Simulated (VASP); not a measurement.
# Ga2Os (Fddd) in VASP: single point with r2SCAN

Aim: the single point of Ga2Os with r2SCAN.

Program: VASP 6.6.1. These are calculated values, not measurements. Logs are shortened: lines on timing, memory, paths and dates and some standing lists are left out, and cuts for length are marked.

**1. The cell of the first run**

It takes space group Fddd (No. 70, orthorhombic). The conventional cell has a = 4.621 Å, b = 8.027 Å, c = 8.593 Å, α = 90.00°, β = 90.00°, γ = 90.00°. Ga (site symmetry 2) has 9 Ga at 2.53 to 3.16 Å and 5 Os at 2.53 to 2.68 Å within 3.3 Å. Os (site symmetry 222) has 10 Ga at 2.53 to 2.68 Å and 4 Os at 3.16 Å within 3.3 Å.

**2. Single point, r2SCAN (13.28 Å³/atom)**

File POSCAR:

```
Ga2Os
1.0
    0.0000000000      4.0136920732      4.2964642778
    2.3106886079      0.0000000000      4.2964642778
    2.3106886079      4.0136920732      0.0000000000
Ga Os
4 2
Direct
    0.0834787665      0.4165212335      0.0834787665
    0.4165212335      0.0834787665      0.4165212335
    0.1665212335      0.8334787665      0.1665212335
    0.8334787665      0.1665212335      0.8334787665
    0.7500000000      0.7500000000      0.7500000000
    0.5000000000      0.5000000000      0.5000000000
```

File INCAR.step1:

```
SYSTEM = Ga2Os
PREC = Accurate
ENCUT = 520
ISMEAR = 0
SIGMA = 0.02
LREAL = .False.
LASPH = .True.
NELM = 60
NBANDS = 43
GGA = PE
ALGO = Normal
EDIFF = 1E-4
LWAVE = .True.
LCHARG = .False.
```

File INCAR.step2:

```
SYSTEM = Ga2Os
PREC = Accurate
ENCUT = 520
EDIFF = 1E-6
ISMEAR = 0
SIGMA = 0.02
LREAL = .False.
LASPH = .True.
NELM = 60
ALGO = Normal
ISIF = 2
LWAVE = .False.
LCHARG = .False.
METAGGA = R2SCAN
LMIXTAU = .True.
NBANDS = 43
ISTART = 1
```

File KPOINTS:

```
regular mesh
0
Gamma
  8 8 8
  0 0 0
```

Potentials or basis: VASP PAW PBE potentials, release 64 (Ga_d, Os).

Launch:

```sh
$ cat potpaw_PBE.64/Ga_d/POTCAR potpaw_PBE.64/Os/POTCAR > POTCAR
$ cp INCAR.step1 INCAR
$ mpirun -np 1 vasp_std > vasp.out
$ cp INCAR.step2 INCAR
$ mpirun -np 1 vasp_std > vasp.out
```

OUTCAR:

```text
SYSTEM = Ga2Os
   PREC = Accurate
   ENCUT = 520
   EDIFF = 1E-6
   ISMEAR = 0
   LREAL = .False.
   LASPH = .True.
   NELM = 60
   ISIF = 2
   METAGGA = R2SCAN
   ISTART = 1

 ion  position               nearest neighbor table
   1  0.083  0.417  0.083-   3 2.53   3 2.53   6 2.53   6 2.53   5 2.67   5 2.67   2 2.67   2 2.67
                             2 2.67   5 2.68
   2  0.417  0.083  0.417-   4 2.53   4 2.53   6 2.53   6 2.53   5 2.67   5 2.67   1 2.67   1 2.67
                             1 2.67   5 2.68
   3  0.167  0.833  0.167-   1 2.53   1 2.53   5 2.53   5 2.53   6 2.67   6 2.67   4 2.67   4 2.67
                             4 2.67   6 2.68
   4  0.833  0.167  0.833-   2 2.53   2 2.53   5 2.53   5 2.53   6 2.67   6 2.67   3 2.67   3 2.67
                             3 2.67   6 2.68
   5  0.750  0.750  0.750-   4 2.53   3 2.53   4 2.53   3 2.53   2 2.67   2 2.67   1 2.67   1 2.67
                             1 2.68   2 2.68   6 3.16   6 3.16   6 3.16   6 3.16
   6  0.500  0.500  0.500-   1 2.53   2 2.53   1 2.53   2 2.53   3 2.67   3 2.67   4 2.67   4 2.67
                             3 2.68   4 2.68   5 3.16   5 3.16   5 3.16   5 3.16

  LATTYP: Found a face centered orthorhombic cell.
 ALAT       =     4.6213772158
 B/A-ratio  =     1.7370112353
 C/A-ratio  =     1.8593869650

  Lattice vectors:

 A1 = (   0.0000000000,   4.0136920732,   4.2964642778)
 A2 = (   2.3106886079,   0.0000000000,   4.2964642778)
 A3 = (   2.3106886079,   4.0136920732,   0.0000000000)

Analysis of symmetry for initial positions (statically):
=====================================================================
 Subroutine PRICEL returns:
 Original cell was already a primitive cell.

 Routine SETGRP: Setting up the symmetry group for a
 face centered orthorhombic supercell.

 Subroutine GETGRP returns: Found  8 space group operations
 (whereof  4 operations were pure point group operations)
 out of a pool of  8 trial point group operations.

The static configuration has the point symmetry D_2 .
 The point group associated with its full space group is D_2h.

Analysis of symmetry for dynamics (positions and initial velocities):
=====================================================================
 Subroutine PRICEL returns:
 Original cell was already a primitive cell.

 Routine SETGRP: Setting up the symmetry group for a
 face centered orthorhombic supercell.

 Subroutine GETGRP returns: Found  8 space group operations
 (whereof  4 operations were pure point group operations)
 out of a pool of  8 trial point group operations.

The dynamic configuration has the point symmetry D_2 .
 The point group associated with its full space group is D_2h.

 Subroutine INISYM returns: Found  8 space group operations
 (whereof  4 operations are pure point group operations),
 and found     1 'primitive' translations

----------------------------------------------------------------------------------------

                                     Primitive cell

  volume of cell :      79.6942

  direct lattice vectors                    reciprocal lattice vectors
     0.000000000  4.013692073  4.296464278    -0.216385712  0.124573582  0.116374760
     2.310688608  0.000000000  4.296464278     0.216385712 -0.124573582  0.116374760
     2.310688608  4.013692073  0.000000000     0.216385712  0.124573582 -0.116374760

  length of vectors
     5.879568806  4.878410308  4.631307148     0.275471303  0.275471303  0.275471303

  position of ions in fractional coordinates (direct lattice)
     0.083478767  0.416521233  0.083478767
     0.416521233  0.083478767  0.416521233
     0.166521233  0.833478767  0.166521233
     0.833478767  0.166521233  0.833478767
     0.750000000  0.750000000  0.750000000
     0.500000000  0.500000000  0.500000000

  ion indices of the primitive-cell ions
   primitive index   ion index
                 1           1
                 2           2
                 3           3
                 4           4
                 5           5
                 6           6

----------------------------------------------------------------------------------------

 KPOINTS: regular mesh

Automatic generation of k-mesh.
 Grid dimensions read from file:
 generate k-points for:    8    8    8

 Generating k-lattice:

  Cartesian coordinates                     Fractional coordinates (reciprocal lattice)
    -0.027048214  0.015571698  0.014546845     0.125000000  0.000000000  0.000000000
     0.027048214 -0.015571698  0.014546845     0.000000000  0.125000000  0.000000000
     0.027048214  0.015571698 -0.014546845    -0.000000000 -0.000000000  0.125000000

  Length of vectors
     0.034433913  0.034433913  0.034433913

  Shift w.r.t. Gamma in fractional coordinates (k-lattice)
     0.000000000  0.000000000  0.000000000

 Subroutine IBZKPT returns following result:
 ===========================================

 Found     95 irreducible k-points:

 Following reciprocal coordinates:
            Coordinates               Weight
  0.000000  0.000000  0.000000      1.000000
  0.125000  0.000000  0.000000      8.000000
  0.250000  0.000000  0.000000      8.000000
  0.375000  0.000000  0.000000      8.000000
  0.500000  0.000000  0.000000      4.000000
  0.125000  0.125000  0.000000      2.000000
[... 16 lines left out ...]
  0.250000  0.000000  0.125000      8.000000
  0.375000  0.000000  0.125000      8.000000
 [... further k-points ...]
   k-points           NKPTS =     95   k-points in BZ     NKDIM =     95   number of bands    NBANDS=     43
   number of dos      NEDOS =    301   number of ions     NIONS =      6
   total plane-waves  NPLWV =  62208
   dimension x,y,z NGX =    48 NGY =   36 NGZ =   36
   dimension x,y,z NGXF=    96 NGYF=   72 NGZF=   72
   ions per type =               4   2
   NGX,Y,Z   is equivalent  to a cutoff of  13.57, 12.27, 12.92 a.u.
   NGXF,Y,Z  is equivalent  to a cutoff of  27.14, 24.54, 25.85 a.u.
 SYSTEM =  Ga2Os
   PREC   = accura    normal or accurate (medium, high low for compatibility)
   ISTART =      1    job   : 0-new  1-cont  2-samecut
   ICHARG =      0    charge: 1-file 2-atom 10-const
   ISPIN  =      1    spin polarized calculation?
   LNONCOLLINEAR =      F non collinear calculations
   LSORBIT =      F    spin-orbit coupling
   LASPH  =      T    aspherical Exc in radial PAW
   ENCUT  =  520.0 eV  38.22 Ry    6.18 a.u.  10.93  9.07  8.61*2*pi/ulx,y,z
   NELM   =     60;   NELMIN=  2; NELMDL=  0     # of ELM steps
   EDIFF  = 0.1E-05   stopping-criterion for ELM
   LREAL  =      F    real-space projection
   EDIFFG = 0.1E-04   stopping-criterion for IOM
   NSW    =      0    number of steps for IOM
   IBRION =     -1    ionic relax: 0-MD 1-quasi-New 2-CG
   NFREE  =      0    steps in history (QN), initial steepest desc. (CG)
   ISIF   =      2    stress and relaxation
   ISYM   =      2    0-nonsym 1-usesym 2-fastsym
   POTIM  = 0.5000    time-step for ionic-motion
   TEBEG  =    0.0;   TEEND  =   0.0 temperature during run
   PSTRESS=    0.0 pullay stress
   NELECT =      68.0000    total number of electrons
   NUPDOWN=      -1.0000    fix difference up-down
   EMIN   =  10.00;   EMAX   =-10.00  energy-range for DOS
   EFERMI =   0.00;   METHOD = LEGACY
   ISMEAR =     0;   SIGMA  =   0.02  broadening in eV -4-tet -1-fermi 0-gaus
   EFERMI_NEDOS =   21; number of points for ismear=-14 and -15
   IALGO  =     38    algorithm
   IMIX   =      4    mixing-type and parameters
     AMIX     =   0.40;   BMIX     =  1.00
     AMIX_MAG =   1.60;   BMIX_MAG =  1.00
  volume/ion in A,a.u.               =      13.28        89.63
  Fermi-wavevector in a.u.,A,eV,Ry     =   1.552753  2.934277 32.804196  2.411040
  Thomas-Fermi vector in A             =   2.657082
   LORBIT       =      0    0 simple, 1 ext, 2 COOP (PROOUT), +10 PAW based schemes
   METAGGA = R2SCAN    functional components
   LHFCALC =     F    Hartree Fock is set to
   AEXX    =    0.0000 exact exchange contribution
   IVDW    =     0    specifies the selected vdW correction
   LEPSILON=     F    determine dielectric tensor
   LRPA    =     F    only Hartree local field effects (RPA)
 non-spin polarized calculation
 Gauss-broadening in eV      SIGMA  =   0.02
  energy-cutoff  :      520.00
  volume of cell :       79.69
 maximum number of plane-waves:      2168
 NGX is ok and might be reduce to    48
   NGX = 21   NGY = 19   NGZ = 17

 number of electron      68.0000017 magnetization

 Free energy of the ion-electron system (eV)
  ---------------------------------------------------
  ext. energy  EPLUGINS =         0.00000000
  ---------------------------------------------------
  free energy    TOTEN  =      -152.87681573 eV

  energy without entropy =     -152.87681573  energy(sigma->0) =     -152.87681573

 E-fermi :   8.9863     XC(G=0): -14.8060

 val. band max:        8.8562109229   @ k =   0.0000   0.0000   0.0000
 cond. band min:       9.8413694402   @ k =   0.5000   0.0000   0.0000
 fundamental gap:      0.9851585173
 Fermi energy:         8.9862979074

 k-point     1 :       0.0000    0.0000    0.0000
  band No.  band energies     occupation
      1      -6.7763      2.00000
      2      -6.7465      2.00000
      3      -6.6719      2.00000
      4      -6.6198      2.00000
      5      -6.5301      2.00000
      6      -6.5015      2.00000
[... 35 lines left out ...]
     42      13.3796      0.00000
     43      13.3913      0.00000

 k-point     2 :       0.1250    0.0000    0.0000
  band No.  band energies     occupation
      1      -6.7758      2.00000
      2      -6.7264      2.00000
      3      -6.7055      2.00000
      4      -6.5777      2.00000
      5      -6.5663      2.00000
      6      -6.5317      2.00000
[... 35 lines left out ...]
     42      14.5514      0.00000
     43      15.2492      0.00000

 k-point     3 :       0.2500    0.0000    0.0000
  band No.  band energies     occupation
      1      -6.7734      2.00000
      2      -6.7246      2.00000
      3      -6.6795      2.00000
      4      -6.6386      2.00000
      5      -6.5938      2.00000
      6      -6.5553      2.00000
[... 919 lines left out ...]
      6      -6.5609      2.00000
[... 35 lines left out ...]
     42      14.3997      0.00000
     43      15.6697      0.00000

 k-point    24 :       0.3750    0.0000    0.1250
  band No.  band energies     occupation
      1      -6.7720      2.00000
      2      -6.7324      2.00000
      3      -6.6820      2.00000
      4      -6.6781      2.00000
      5      -6.5912      2.00000
      6      -6.5728      2.00000
[... 35 lines left out ...]
     42      15.2559      0.00000
     43      17.2673      0.00000

 [... further k-points ...]
[... 5 lines left out ...]
  --------------------------------------------------------------------------------------
  -------------------------------------------------------------------------------------
  Total        7.3358294      7.2641768      7.3505860      0.0000000      0.0000000      0.0000000
  in kB      147.4800002    146.0394926    147.7766690      0.0000000      0.0000000      0.0000000
  external PRESSURE =     147.0987206 kB  Pullay stress =       0.0000000 kB

 VOLUME and BASIS-vectors are now :
 -----------------------------------------------------------------------------
  energy-cutoff  :      520.00
  volume of cell :       79.69
      direct lattice vectors                 reciprocal lattice vectors
     0.000000000  4.013692073  4.296464278    -0.216385712  0.124573582  0.116374760
     2.310688608  0.000000000  4.296464278     0.216385712 -0.124573582  0.116374760
     2.310688608  4.013692073  0.000000000     0.216385712  0.124573582 -0.116374760

 POSITION                                       TOTAL-FORCE (eV/Angst)
 -----------------------------------------------------------------------------------
      1.15534      0.67012      2.14823        -0.000000      0.004820      0.000000
      1.15534      3.34358      2.14823        -0.000000     -0.004820      0.000000
      2.31069      1.33673      4.29646         0.000000     -0.004820     -0.000000
      2.31069      6.69065      4.29646         0.000000      0.004820     -0.000000
      3.46603      6.02054      6.44470        -0.000000     -0.000000      0.000000
      2.31069      4.01369      4.29646         0.000000     -0.000000     -0.000000
 -----------------------------------------------------------------------------------
    total drift:                                0.000000      0.000000      0.000000

  FREE ENERGIE OF THE ION-ELECTRON SYSTEM (eV)
  ---------------------------------------------------
  free  energy   TOTEN  =      -152.8768157310 eV

  energy  without entropy=     -152.8768157310  energy(sigma->0) =     -152.87681573
```

Wall time 30 min (1 thread of Intel Xeon 8259CL, shared host); peak memory 0.43 GiB.

Results:

```yaml
Free_energy: -152.8768 eV
Pressure: 14.7 GPa
Largest_force: 0.005 eV/Å
Band_gap_on_the_k_mesh: 0.99 eV (least direct gap 1.13 eV)
```

Forces in eV/Å, atoms in the order of the input:
```
Ga   0.000  0.005  0.000
Ga   0.000 -0.005  0.000
Ga   0.000 -0.005  0.000
Ga   0.000  0.005  0.000
Os   0.000  0.000  0.000
Os   0.000  0.000  0.000
```

Caveat: the cell stands under pressure; the PAW data sets were made with another functional, which shifts forces and pressure a little; spin-orbit coupling is left out, which moves the levels of the heavy elements.
